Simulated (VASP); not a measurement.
# LaS2 under strain, part 5 of 5

How does the pressure of LaS2 answer to a change of volume? The bands are shown for each cell. All runs use r2SCAN. Left out of this account: 1 further run (fields: a reference on another mesh). The start is a computed cell from the Materials Project.

VASP 6.6.1; r2SCAN; plane waves and PAW (La, S).

Still holding for the runs below: Spin-orbit coupling is off here; with elements this heavy it splits and shifts levels by tenths of an eV or more.

So far, pressure (GPa): step 2 (bands, cell as listed) 0.0577; step 4 (cell volume +8.0 %) -5.46; step 5 (bands, sheared, principal strains -2.7, +0.8, +2.0 %) 0.0999; step 6 (cell volume -4.0 %) 3.80; step 7 (cell volume -8.0 %) 8.36.

## Step 8: Bands, atoms displaced by up to 0.16 Å

The atoms are moved off their sites at random, as a crude picture of disorder.

File INCAR:

```
SYSTEM = LaS2
PREC = Accurate
ENCUT = 400
EDIFF = 1E-06
NELM = 100
ISMEAR = -1
SIGMA = 0.05
LREAL = .FALSE.
ALGO = Normal
METAGGA = R2SCAN
LASPH = .TRUE.
NBANDS = 39
LORBIT = 11
LWAVE = .FALSE.
LCHARG = .FALSE.
KPAR = 4
```

File POSCAR:

```
LaS2
1.0
    4.0463430000      0.0000000000      0.0000000000
    0.0000000000      4.0463430000      0.0000000000
    0.0000000000      0.0000000000      8.3176780000
La S
2 4
Direct
   -0.0031530000      0.5069070000      0.7153320000
    0.5192010000      0.0194470000      0.2645680000
   -0.0154170000      0.4863160000      0.3622170000
    0.4946190000     -0.0232820000      0.6388170000
   -0.0055180000      0.0151490000     -0.0169850000
    0.4861730000      0.4968680000     -0.0074910000
```

File KPOINTS:

```
Automatic mesh
0
Gamma
8 8 4
0 0 0
```

File KPOINTS_OPT:

```
Line mode
16
Line-mode
Reciprocal
  0.00000000   0.00000000   0.00000000 GAMMA
  0.00000000   0.50000000   0.00000000 X

  0.00000000   0.50000000   0.00000000 X
  0.50000000   0.50000000   0.00000000 M

  0.50000000   0.50000000   0.00000000 M
  0.00000000   0.00000000   0.00000000 GAMMA

  0.00000000   0.00000000   0.00000000 GAMMA
  0.00000000   0.00000000   0.50000000 Z

  0.00000000   0.00000000   0.50000000 Z
  0.00000000   0.50000000   0.50000000 R

  0.00000000   0.50000000   0.50000000 R
  0.50000000   0.50000000   0.50000000 A

  0.50000000   0.50000000   0.50000000 A
  0.00000000   0.00000000   0.50000000 Z

  0.00000000   0.50000000   0.00000000 X
  0.00000000   0.50000000   0.50000000 R

  0.50000000   0.50000000   0.00000000 M
  0.50000000   0.50000000   0.50000000 A
```

Potentials, in the order of the species: La and S (PBE family, release 64).

Launch:

```sh
> mpirun -np 4 vasp_std
```

The log of the run:

```text
[... set-up lines as in an earlier step ...]
 entering main loop
       N       E                     dE             d eps       ncg     rms          rms(c)
DAV:   1     0.377441021440E+03    0.37744E+03   -0.14292E+04 10407   0.129E+03
DAV:   2    -0.222986640480E+02   -0.39974E+03   -0.35173E+03 11681   0.272E+02
DAV:   3    -0.107009787297E+03   -0.84711E+02   -0.77563E+02 13847   0.136E+02
DAV:   4    -0.114945869185E+03   -0.79361E+01   -0.77927E+01 19786   0.430E+01
DAV:   5    -0.115436192453E+03   -0.49032E+00   -0.48819E+00 18992   0.976E+00    0.106E+01
DAV:   6    -0.103504162068E+03    0.11932E+02   -0.32492E+00 16985   0.929E+00    0.749E+00
DAV:   7    -0.103646071787E+03   -0.14191E+00   -0.29317E+00 17800   0.665E+00    0.281E+00
DAV:   8    -0.103570868506E+03    0.75203E-01   -0.44754E-01 18008   0.363E+00    0.237E+00
DAV:   9    -0.103580895896E+03   -0.10027E-01   -0.60550E-02 18320   0.111E+00    0.578E-01
DAV:  10    -0.103579165541E+03    0.17304E-02   -0.12455E-02 19064   0.428E-01    0.242E-01
DAV:  11    -0.103579793298E+03   -0.62776E-03   -0.23273E-03 18856   0.207E-01    0.120E-01
DAV:  12    -0.103579933289E+03   -0.13999E-03   -0.31788E-04 20552   0.851E-02    0.755E-02
DAV:  13    -0.103579960087E+03   -0.26798E-04   -0.85876E-05 19560   0.402E-02    0.201E-02
DAV:  14    -0.103579973214E+03   -0.13126E-04   -0.34545E-05 18888   0.337E-02    0.101E-02
DAV:  15    -0.103579973780E+03   -0.56612E-06   -0.11593E-06 11360   0.758E-03
   1 F= -.10357997E+03 E0= -.10357550E+03  d E =-.893885E-02
 Start KPOINTS_OPT (optional k-point list driver)
k-point batch [1-132\144]
       N       E                     dE             ncg
DAV:   1     0.435463611792E+05   -0.63554E+05    10351
DAV:   2    -0.104488405878E+05   -0.53995E+05    11685
DAV:   3    -0.212459009778E+05   -0.10797E+05    13684
DAV:   4    -0.222466453570E+05   -0.10007E+04    19211
DAV:   5    -0.223077471767E+05   -0.61102E+02    19312
DAV:   6    -0.223138942639E+05   -0.61471E+01    19425
DAV:   7    -0.223142239804E+05   -0.32972E+00    19320
DAV:   8    -0.223142537395E+05   -0.29759E-01    19272
DAV:   9    -0.223142555676E+05   -0.18281E-02    18808
DAV:  10    -0.223142557443E+05   -0.17673E-03    16688
DAV:  11    -0.223142557555E+05   -0.11177E-04    12520
DAV:  12    -0.223142557567E+05   -0.12263E-05    10680
DAV:  13    -0.223142557574E+05   -0.67166E-06     9800
k-point batch [133-144\144]
       N       E                     dE             ncg
DAV:   1     0.107111265501E+06   -0.13216E+05      944
DAV:   2     0.102416181708E+06   -0.46951E+04     1074
DAV:   3     0.101486905329E+06   -0.92928E+03     1253
DAV:   4     0.101391612511E+06   -0.95293E+02     1768
DAV:   5     0.101386495747E+06   -0.51168E+01     1704
DAV:   6     0.101385867373E+06   -0.62837E+00     1768
DAV:   7     0.101385838124E+06   -0.29249E-01     1800
DAV:   8     0.101385835960E+06   -0.21640E-02     1752
DAV:   9     0.101385835828E+06   -0.13224E-03     1720
DAV:  10     0.101385835815E+06   -0.12963E-04     1584
DAV:  11     0.101385835814E+06   -0.81898E-06     1240
```

Run time: 6.7 min. Hardware: 4 MPI ranks of Intel Xeon 6975P-C (Granite Rapids), shared host; peak memory 2.8 GiB; 24 min of CPU time.

OUTCAR, selected parts (step 8):

```text
   NELECT =      46.0000    total number of electrons

 E-fermi :   7.0275

 k-point     1 :       0.0000    0.0000    0.0000
  band No.  band energies     occupation
    ...
     18       4.7126      2.00000
     19       4.7661      2.00000
     20       5.5251      2.00000
     21       5.5972      2.00000
     22       6.4118      1.99999
     23       7.6719      0.00001
     24       7.7182      0.00000
     25       7.9802      0.00000
     26       9.2857      0.00000
     27       9.6935      0.00000
    ...

  Total        0.7091163      0.8313750      0.5201351      0.3307519     -0.1771317      0.1898996
  in kB        8.3425834      9.7809280      6.1192650      3.8912169     -2.0839120      2.2341235
  external PRESSURE =       8.0809255 kB  Pullay stress =       0.0000000 kB

 POSITION                                       TOTAL-FORCE (eV/Angst)
 -----------------------------------------------------------------------------------
      4.03358      2.05112      5.94990        -0.106964     -0.397216      0.167818
      2.10087      0.07869      2.20059        -0.606396     -0.627281      0.141177
      3.98396      1.96780      3.01280         0.495263      0.444279     -0.259951
      2.00140      3.95214      5.31347         0.037269      0.564528     -0.628219
      4.02402      0.06130      8.17640         0.023451     -0.274525      0.660768
      1.96722      2.01050      8.25537         0.157378      0.290214     -0.081593
 -----------------------------------------------------------------------------------
    total drift:                                0.002225      0.001496     -0.002208

  FREE ENERGIE OF THE ION-ELECTRON SYSTEM (eV)
  ---------------------------------------------------
  free  energy   TOTEN  =      -103.5799737798 eV

  energy  without entropy=     -103.5710349307  energy(sigma->0) =     -103.57550436

[... 5 parts as in an earlier step ...]

[... 12 further parts left out ...]
```

Numbers from this step:

```yaml
scf_cycles: 15
irreducible_k_points: 132
symmetry_operations: 1
free_energy_toten: -103.5800 eV
energy_at_zero_smearing: -103.5755 eV
fermi_energy: 7.027 eV
pressure: 0.8081 GPa
```

Electronic bands along the path, in eV, zero at the Fermi level; # counts the bands kept:

```csv
point,#7,#8,#9,#10,#11,#12,#13,#14
Γ,-2.26,-1.50,-1.43,-0.62,0.64,0.69,0.95,2.26
0.47 of the way,-2.53,-2.22,-2.03,-0.84,-0.27,-0.22,1.71,2.38
X,-2.53,-2.34,-2.22,-2.08,-1.86,-1.68,2.71,2.86
0.53 of the way,-2.43,-2.29,-1.91,-1.69,0.45,0.61,2.61,2.68
M,-2.60,-2.32,-1.68,-1.67,1.75,1.78,2.68,2.69
0.47 of the way,-2.61,-2.46,-1.71,-1.34,-1.26,1.32,2.52,2.79
Γ,-2.26,-1.50,-1.43,-0.62,0.64,0.69,0.95,2.26
0.47 of the way,-2.22,-1.48,-1.44,-1.00,0.68,0.83,0.96,2.02
Z,-2.17,-1.62,-1.48,-1.42,0.70,0.93,1.24,1.56
0.53 of the way,-2.61,-2.24,-2.03,-1.50,-0.50,-0.32,2.06,2.30
R,-2.59,-2.46,-2.34,-2.01,-1.41,-1.12,2.71,2.92
0.47 of the way,-2.32,-2.23,-1.93,-1.63,0.13,0.28,2.72,2.75
A,-2.17,-1.90,-1.67,-1.65,1.74,1.77,2.78,2.79
0.47 of the way,-2.73,-2.07,-1.85,-1.64,-1.23,1.28,2.61,2.80
Z,-2.17,-1.62,-1.48,-1.42,0.70,0.93,1.24,1.56
jump to X,-2.53,-2.34,-2.22,-2.08,-1.86,-1.68,2.71,2.86
0.47 of the way,-2.54,-2.44,-2.31,-2.07,-1.61,-1.37,2.71,2.88
R,-2.59,-2.46,-2.34,-2.01,-1.41,-1.12,2.71,2.92
jump to M,-2.60,-2.32,-1.68,-1.67,1.75,1.78,2.68,2.69
0.53 of the way,-2.37,-2.09,-1.67,-1.66,1.75,1.77,2.74,2.74
A,-2.17,-1.90,-1.67,-1.65,1.74,1.77,2.78,2.79
```

Of the projections kept (La, S), the largest for each band there; the rest of the weight can lie on other orbitals:

```csv
point,#7,#8,#9,#10,#11,#12,#13,#14
Γ,S 0.81,S 0.82,S 0.84,S 0.92,La 0.62,S 0.72,S 0.89,La 0.87
X,S 0.84,S 0.91,S 0.93,S 0.90,S 0.86,S 0.84,La 0.99,La 0.96
M,S 0.80,S 0.83,S 0.82,S 0.82,S 0.86,S 0.84,La 0.98,La 0.98
Γ,S 0.81,S 0.82,S 0.84,S 0.92,La 0.62,S 0.72,S 0.89,La 0.87
Z,S 0.80,S 0.90,S 0.82,S 0.83,S 0.85,S 0.89,La 0.89,La 0.79
R,S 0.82,S 0.86,S 0.85,S 0.89,S 0.88,S 0.88,La 1.00,La 0.97
```

Force by atom:

```csv
atom,x (eV/Å),y (eV/Å),z (eV/Å),size
La1,-0.107,-0.397,0.168,0.444
La2,-0.606,-0.627,0.141,0.884
S3,0.495,0.444,-0.260,0.714
S4,0.037,0.565,-0.628,0.845
S5,0.023,-0.275,0.661,0.716
S6,0.157,0.290,-0.082,0.340
```

 The pressure is 0.81 GPa, and the symmetry operations fall from 16 to 1.

## Step 9: The runs together

| cell | mesh | pressure (GPa) | gap (eV) |
| --- | --- | --- | --- |
| cell as listed | 8×8×4 | 0.06 | none |
| volume times 1.04 | 8×8×4 | -3.01 | none |
| volume times 1.08 | 8×8×4 | -5.46 | none |
| sheared, principal strains -2.7, +0.8, +2.0 % | 8×8×4 | 0.10 | none |
| volume times 0.96 | 8×8×4 | 3.80 | none |
| volume times 0.92 | 8×8×4 | 8.36 | none |
| atoms displaced by up to 0.16 Å | 8×8×4 | 0.81 | none |

## Step 10: Results

```
pressure, cell as listed                                    : 0.0577 GPa
pressure, volume times 1.04                                 : -3.01 GPa
pressure, volume times 1.08                                 : -5.46 GPa
pressure, sheared, principal strains -2.7, +0.8, +2.0 %     : 0.0999 GPa
pressure, volume times 0.96                                 : 3.80 GPa
pressure, volume times 0.92                                 : 8.36 GPa
pressure, atoms displaced by up to 0.16 Å                   : 0.808 GPa
bulk modulus at the listed volume, shape and positions held : 85.0 GPa
```

**Reading.** The slope of pressure against ln V at the listed volume gives a bulk modulus of 85.0 GPa at fixed shape and positions, an upper bound since the atoms bear forces. The atoms were not relaxed in the changed cells. Spin-orbit coupling is left out, and with elements this heavy it would split and shift bands near the Fermi level.

[Lines on the potential files, build, host, timing and source positions are cut from VASP's logs without a mark.]

[Logs are printed without paths, hosts, clocks, repeated set-up lines and the standing remarks that a program may print on its own settings, such as how far it seeks lower states.]

[Hosts, paths, dates, database ids (printed as entryN), source tags and the programs' standing remarks are cut or masked in the printed files.]

[A measured line is paired with the nearest computed mode of its activity, which favours agreement.]

[In band tables of VASP the shares of atoms and orbitals are scaled to a sum of 1 inside the atoms' spheres.]
